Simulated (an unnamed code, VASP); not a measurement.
# VPt3 in two plane-wave programs

Aim: how closely do two programs agree when they are given the same cell, functional and k mesh?

Calculated with the unnamed code; plane waves, with VASP 6.6.1 beside it; relaxation of cell and atoms at PBEsol.

### Step 1. The structure

It takes space group Pm-3m (No. 221, cubic). The conventional cell has a = 3.879 Å, b = 3.879 Å, c = 3.879 Å, α = 90.00°, β = 90.00°, γ = 90.00°. Nearest to V lie 12 Pt at 2.74 Å. Pt has 4 V at 2.74 Å and 8 Pt at 2.74 Å nearest. Farther neighbours are not listed.

Structure file:

```cif
data_structure
_symmetry_space_group_name_H-M 'P 1'
_symmetry_Int_Tables_number 1
_cell_length_a 3.8790
_cell_length_b 3.8790
_cell_length_c 3.8790
_cell_angle_alpha 90.000
_cell_angle_beta 90.000
_cell_angle_gamma 90.000
_cell_volume 58.37
loop_
_atom_site_label
_atom_site_type_symbol
_atom_site_fract_x
_atom_site_fract_y
_atom_site_fract_z
_atom_site_occupancy
V1 V 0.00000 0.00000 0.00000 1
Pt2 Pt 0.00000 0.50000 0.50000 1
Pt3 Pt 0.50000 0.00000 0.50000 1
Pt4 Pt 0.50000 0.50000 0.00000 1
```

### Step 2. VASP: relaxation of cell and atoms, PBEsol

The relaxed volume is the usual yardstick between codes: its relative difference is about their pressure difference at one cell divided by the bulk modulus.

Lines of VASP's logs that name or quote its potential files are left out.

The input, INCAR:

```
SYSTEM = VPt3
PREC = Accurate
ENCUT = 520
EDIFF = 1E-06
NELM = 100
ISMEAR = -1
SIGMA = 0.05
LREAL = .FALSE.
ALGO = Normal
GGA = PS
NBANDS = 31
ISPIN = 2
MAGMOM = 2 0 0 0
LASPH = .TRUE.
LMAXMIX = 4
LORBIT = 11
LWAVE = .FALSE.
LCHARG = .FALSE.
KPAR = 2
IBRION = 2
NSW = 60
ISIF = 3
EDIFFG = -0.01
```

The input, POSCAR:

```
VPt3
1.0
    3.8790000000      0.0000000000      0.0000000000
    0.0000000000      3.8790000000      0.0000000000
    0.0000000000      0.0000000000      3.8790000000
V Pt
1 3
Direct
    0.0000000000      0.0000000000      0.0000000000
    0.0000000000      0.5000000000      0.5000000000
    0.5000000000      0.0000000000      0.5000000000
    0.5000000000      0.5000000000      0.0000000000
```

The input, KPOINTS:

```
Automatic mesh
0
Gamma
6 6 6
0 0 0
```

PAW data sets: V_sv and Pt (PBE family, release 64).

Command:

```console
> mpirun -np 2 vasp_std
```

Numbers of over 12 decimals in the logs are rounded to 6 here.

The program printed:

```text
[banner, memory and clock lines left out]
running    2 mpi-ranks, on    1 nodes
 distrk:  each k-point on    1 cores,    2 groups
 distr:  one band on    1 cores,    1 groups

 POSCAR found type information on POSCAR V Pt
 POSCAR found :  2 types and       4 ions
|                                                                             |
|               ----> ADVICE to this user running VASP <----                  |
|                                                                             |
|     You enforced a specific xc type in the INCAR file but a different       |
|     [... a line on the potential file left out ...]
|     I HOPE YOU KNOW WHAT YOU ARE DOING!                                     |
|                                                                             |

 LDA part: xc-table for (Slater+PW92), standard interpolation
 POSCAR, INCAR and KPOINTS ok, starting setup
 FFT: planning ... GRIDC
 FFT: planning ... GRID_SOFT
 FFT: planning ... GRID
 WAVECAR not read
 entering main loop
       N       E                     dE             d eps       ncg     rms          rms(c)
DAV:   1     0.348203814528E+03    0.34820E+03   -0.21619E+04  2480   0.142E+03
DAV:   2    -0.241149228541E+02   -0.37232E+03   -0.35376E+03  2648   0.377E+02
DAV:   3    -0.355207814465E+02   -0.11406E+02   -0.11157E+02  2844   0.711E+01
DAV:   4    -0.356348317848E+02   -0.11405E+00   -0.11398E+00  2753   0.704E+00
DAV:   5    -0.356366954237E+02   -0.18636E-02   -0.18635E-02  2844   0.971E-01    0.295E+01
DAV:   6    -0.389691897005E+02   -0.33325E+01   -0.40992E+01  2508   0.366E+01    0.301E+01
DAV:   7    -0.336721538099E+02    0.52970E+01   -0.48553E+01  2721   0.559E+01    0.156E+01
DAV:   8    -0.324156847850E+02    0.12565E+01   -0.15510E+00  2522   0.929E+00    0.649E+00
DAV:   9    -0.322692841476E+02    0.14640E+00   -0.55748E-01  2780   0.383E+00    0.283E+00
DAV:  10    -0.323443116370E+02   -0.75027E-01   -0.13563E-01  2755   0.158E+00    0.250E+00
DAV:  11    -0.323389597702E+02    0.53519E-02   -0.56503E-02  2675   0.128E+00    0.109E+00
DAV:  12    -0.323369300275E+02    0.20297E-02   -0.83425E-03  2662   0.495E-01    0.570E-01
DAV:  13    -0.323369097801E+02    0.20247E-04   -0.14830E-03  2715   0.206E-01    0.290E-01
DAV:  14    -0.323366458158E+02    0.26396E-03   -0.12426E-03  2763   0.201E-01    0.500E-02
DAV:  15    -0.323366779770E+02   -0.32161E-04   -0.11655E-04  2827   0.585E-02    0.795E-02
DAV:  16    -0.323366665471E+02    0.11430E-04   -0.79647E-05  2669   0.537E-02    0.184E-02
DAV:  17    -0.323366666833E+02   -0.13619E-06   -0.90434E-06  2411   0.171E-02
   1 F= -.32336667E+02 E0= -.32316561E+02  d E =-.323367E+02  mag=     1.2724
 curvature:   0.00 expect dE= 0.000E+00 dE for cont linesearch  0.000E+00
 trial: gam= 0.00000 g(F)=  0.000E+00 g(S)=  0.231E-01 ort = 0.000E+00 (trialstep = 0.100E+01)
 search vector abs. value=  0.231E-01
 bond charge predicted
       N       E                     dE             d eps       ncg     rms          rms(c)
DAV:   1    -0.327262834622E+02   -0.38962E+00   -0.80546E+00  2508   0.239E+01    0.594E+00
DAV:   2    -0.325354227464E+02    0.19086E+00   -0.16982E+00  2508   0.106E+01    0.564E+00
DAV:   3    -0.324322760880E+02    0.10315E+00   -0.21650E+00  2529   0.901E+00    0.405E+00
DAV:   4    -0.323198840165E+02    0.11239E+00   -0.22126E-01  2522   0.370E+00    0.985E-01
DAV:   5    -0.323182685867E+02    0.16154E-02   -0.20907E-02  2684   0.713E-01    0.442E-01
DAV:   6    -0.323183097307E+02   -0.41144E-04   -0.97498E-04  2529   0.245E-01    0.216E-01
DAV:   7    -0.323179793413E+02    0.33039E-03   -0.12544E-03  2665   0.202E-01    0.566E-02
DAV:   8    -0.323180043937E+02   -0.25052E-04   -0.51832E-05  2648   0.488E-02    0.253E-02
DAV:   9    -0.323180052116E+02   -0.81788E-06   -0.17302E-05  2598   0.249E-02    0.732E-03
DAV:  10    -0.323180051644E+02    0.47154E-07   -0.49487E-07  1303   0.618E-03
   2 F= -.32318005E+02 E0= -.32298503E+02  d E =0.186615E-01  mag=     1.2750
 trial-energy change:    0.018662  1 .order    0.019313   -0.023084    0.061710
 step:   0.2816(harm=  0.2722)  dis= 0.00000  next Energy=   -32.339931 (dE=-0.326E-02)
 bond charge predicted
       N       E                     dE             d eps       ncg     rms          rms(c)
DAV:   1    -0.325524067592E+02   -0.23440E+00   -0.42265E+00  2508   0.174E+01    0.420E+00
DAV:   2    -0.325054962710E+02    0.46910E-01   -0.12655E+00  2501   0.895E+00    0.472E+00
DAV:   3    -0.323739146590E+02    0.13158E+00   -0.10109E+00  2508   0.598E+00    0.274E+00
DAV:   4    -0.323408719979E+02    0.33043E-01   -0.14223E-01  2494   0.278E+00    0.551E-01
DAV:   5    -0.323403050099E+02    0.56699E-03   -0.79852E-03  2543   0.672E-01    0.431E-01
DAV:   6    -0.323402103825E+02    0.94627E-04   -0.51004E-04  2606   0.147E-01    0.218E-01
DAV:   7    -0.323399997363E+02    0.21065E-03   -0.50635E-04  2666   0.144E-01    0.357E-02
DAV:   9    -0.323400015787E+02   -0.97459E-06   -0.24797E-06  1825   0.105E-02
   3 F= -.32340002E+02 E0= -.32320073E+02  d E =-.333490E-02  mag=     1.2731
 curvature:  -0.14 expect dE=-0.662E-06 dE for cont linesearch -0.662E-06
 trial: gam= 0.00000 g(F)=  0.179E-64 g(S)=  0.486E-05 ort =-0.335E-03 (trialstep = 0.856E+00)
 search vector abs. value=  0.486E-05
 reached required accuracy - stopping structural energy minimisation
```

Hardware: 2 MPI ranks of Intel Xeon 6975P-C (Granite Rapids), shared host.

Parts of OUTCAR (step 2):

```text
ion  position               nearest neighbor table
   1  0.000  0.000  0.000-   2 2.74   3 2.74   4 2.74   2 2.74   3 2.74   2 2.74   4 2.74   2 2.74
                             3 2.74   4 2.74   3 2.74   4 2.74
   2  0.000  0.500  0.500-   1 2.74   3 2.74   4 2.74   1 2.74   4 2.74   1 2.74   3 2.74   1 2.74
                             3 2.74   4 2.74   4 2.74   3 2.74
   3  0.500  0.000  0.500-   1 2.74   2 2.74   4 2.74   1 2.74   4 2.74   2 2.74   4 2.74   4 2.74
                             1 2.74   2 2.74   1 2.74   2 2.74
   4  0.500  0.500  0.000-   1 2.74   2 2.74   3 2.74   2 2.74   3 2.74   1 2.74   3 2.74   3 2.74
                             1 2.74   2 2.74   2 2.74   1 2.74

  LATTYP: Found a simple cubic cell.
 ALAT       =     3.8790000000

 Subroutine GETGRP returns: Found 48 space group operations
 (whereof 48 operations were pure point group operations)

The static configuration has the point symmetry O_h .

 Found     20 irreducible k-points:

   k-points           NKPTS =     20   k-points in BZ     NKDIM =     20   number of bands    NBANDS=     31

   dimension x,y,z NGX =    30 NGY =   30 NGZ =   30
   dimension x,y,z NGXF=    60 NGYF=   60 NGZF=   60

   ENCUT  =  520.0 eV  38.22 Ry    6.18 a.u.   7.21  7.21  7.21*2*pi/ulx,y,z

   NELECT =      43.0000    total number of electrons

 k-points in reciprocal lattice and weights: Automatic mesh
   0.00000000  0.00000000  0.00000000       0.005
   0.16666667  0.00000000  0.00000000       0.028
   0.33333333  0.00000000  0.00000000       0.028
   0.50000000  0.00000000  0.00000000       0.014
   0.16666667  0.16666667  0.00000000       0.056
   0.33333333  0.16666667  0.00000000       0.111
   0.50000000  0.16666667  0.00000000       0.056
   0.33333333  0.33333333  0.00000000       0.056
   0.50000000  0.33333333  0.00000000       0.056
[...]
0.50000000  0.50000000  0.33333333       0.028
   0.50000000  0.50000000  0.50000000       0.005

 average (electrostatic) potential at core
       1 -69.3241       2 -62.8350       3 -62.8350       4 -62.8350

 E-fermi :  11.4915

 spin component 1
 k-point     1 :       0.0000    0.0000    0.0000
  band No.  band energies     occupation
    ...
     13       8.0061      1.00000
     14       8.0061      1.00000
     15       9.9950      1.00000
     16       9.9950      1.00000
     17      11.2917      0.98194
     18      11.8286      0.00118
     19      11.8286      0.00118
     20      11.8286      0.00118
     21      12.2685      0.00000
     22      12.2685      0.00000
    ...

 k-point     2 :       0.1667    0.0000    0.0000
  band No.  band energies     occupation
    ...
     15       9.6788      1.00000
     16      10.0553      1.00000
     17      10.4318      1.00000
     18      10.4318      1.00000
     19      10.9370      0.99998
     20      11.5123      0.39718
     21      11.8296      0.00115
     22      12.1138      0.00000
     23      12.1373      0.00000
     24      12.1561      0.00000
    ...

 k-point     3 :       0.3333    0.0000    0.0000
  band No.  band energies     occupation
    ...
     18       9.3149      1.00000
     19       9.8407      1.00000
     20      10.3183      1.00000
     21      11.3146      0.97171
     22      11.3146      0.97171
     23      11.4930      0.49228
     24      11.8294      0.00116
     25      11.8316      0.00111
     26      12.8700      0.00000
     27      17.3965      0.00000
    ...

 k-point     4 :       0.5000    0.0000    0.0000
  band No.  band energies     occupation
    ...
     19       9.1465      1.00000
     20      10.3799      1.00000
     21      10.8351      1.00000
     22      10.8351      1.00000
     23      11.1797      0.99805
     24      11.6820      0.02164
     25      11.8325      0.00109
     26      12.8685      0.00000
     27      18.7906      0.00000
     28      19.3175      0.00000
    ...

 k-point     5 :       0.1667    0.1667    0.0000
  band No.  band energies     occupation
    ...
     17       9.8553      1.00000
     18       9.8695      1.00000
     19      10.6990      1.00000
     20      10.7743      1.00000
     21      11.3947      0.87383
     22      11.8319      0.00110
     23      11.8792      0.00043
     24      12.1789      0.00000
     25      12.5484      0.00000
     26      13.6121      0.00000
    ...

 k-point     6 :       0.3333    0.1667    0.0000
  band No.  band energies     occupation
    ...
     18       9.4029      1.00000
     19       9.9853      1.00000
     20      10.1950      1.00000
     21      10.9844      0.99996
     22      11.3222      0.96726
     23      11.5627      0.19386
     24      11.6761      0.02431
     25      12.3901      0.00000
     26      12.4590      0.00000
     27      15.5972      0.00000
    ...

  Total        0.0115955      0.0115955      0.0115955      0.0000000     -0.0000000      0.0000000
  in kB        0.3209061      0.3209061      0.3209061      0.0000000     -0.0000000      0.0000000
  external PRESSURE =       0.3209061 kB  Pullay stress =       0.0000000 kB

  energy-cutoff  :      520.00
  volume of cell :       57.89
      direct lattice vectors                 reciprocal lattice vectors
     3.868478751  0.000000000 -0.000000000     0.258499546 -0.000000000  0.000000000
     0.000000000  3.868478751  0.000000000    -0.000000000  0.258499546 -0.000000000
    -0.000000000  0.000000000  3.868478751     0.000000000 -0.000000000  0.258499546

 POSITION                                       TOTAL-FORCE (eV/Angst)
 -----------------------------------------------------------------------------------
      0.00000      0.00000      0.00000        -0.000000      0.000000      0.000000
      0.00000      1.93424      1.93424         0.000000     -0.000000      0.000000
      1.93424      0.00000      1.93424        -0.000000      0.000000      0.000000
      1.93424      1.93424      0.00000        -0.000000     -0.000000      0.000000
 -----------------------------------------------------------------------------------
    total drift:                                0.000000      0.000000     -0.000000

  FREE ENERGIE OF THE ION-ELECTRON SYSTEM (eV)
  ---------------------------------------------------
  free  energy   TOTEN  =       -32.3400015787 eV

  energy  without entropy=      -32.3001448617  energy(sigma->0) =      -32.32007322

 reached required accuracy - stopping structural energy minimisation

 total charge
# of ion       s       p       d       tot
------------------------------------------
    1        2.264   6.194   2.955  11.412
    2        0.696   0.699   8.046   9.441
    3        0.696   0.699   8.046   9.441
    4        0.696   0.699   8.046   9.441
--------------------------------------------------
tot          4.352   8.290  27.092  39.735

 magnetization (x)
# of ion       s       p       d       tot
------------------------------------------
    1        0.013   0.016   1.342   1.371
    2       -0.006   0.000  -0.065  -0.071
    3       -0.006   0.000  -0.065  -0.071
    4       -0.006   0.000  -0.065  -0.071
--------------------------------------------------
tot         -0.006   0.017   1.148   1.158

[... 6 further parts left out ...]
```

CONTCAR:

```
VPt3
   1.00000000000000
     3.8684787513647798    0.0000000000000000   -0.0000000000000000
     0.0000000000000000    3.8684787513647798    0.0000000000000000
    -0.0000000000000000    0.0000000000000000    3.8684787513647798
  V               Pt
     1     3
Direct
     0.0000000000000000    0.0000000000000000    0.0000000000000000
     0.0000000000000000    0.5000000000000000    0.5000000000000000
     0.5000000000000000    0.0000000000000000    0.5000000000000000
     0.5000000000000000    0.5000000000000000    0.0000000000000000
```

The run keeps the 48 symmetry operations of its start, so it cannot find a distortion of lower symmetry.

[end of part 1 of 2]

[Lines on the potential files, build, host, timing and source positions are cut from VASP's logs without a mark.]

[Logs are printed without paths, hosts, clocks, repeated set-up lines and the standing remarks that a program may print on its own settings, such as how far it seeks lower states.]

[Hosts, paths, dates, database ids (printed as entryN), source tags and the programs' standing remarks are cut or masked in the printed files.]
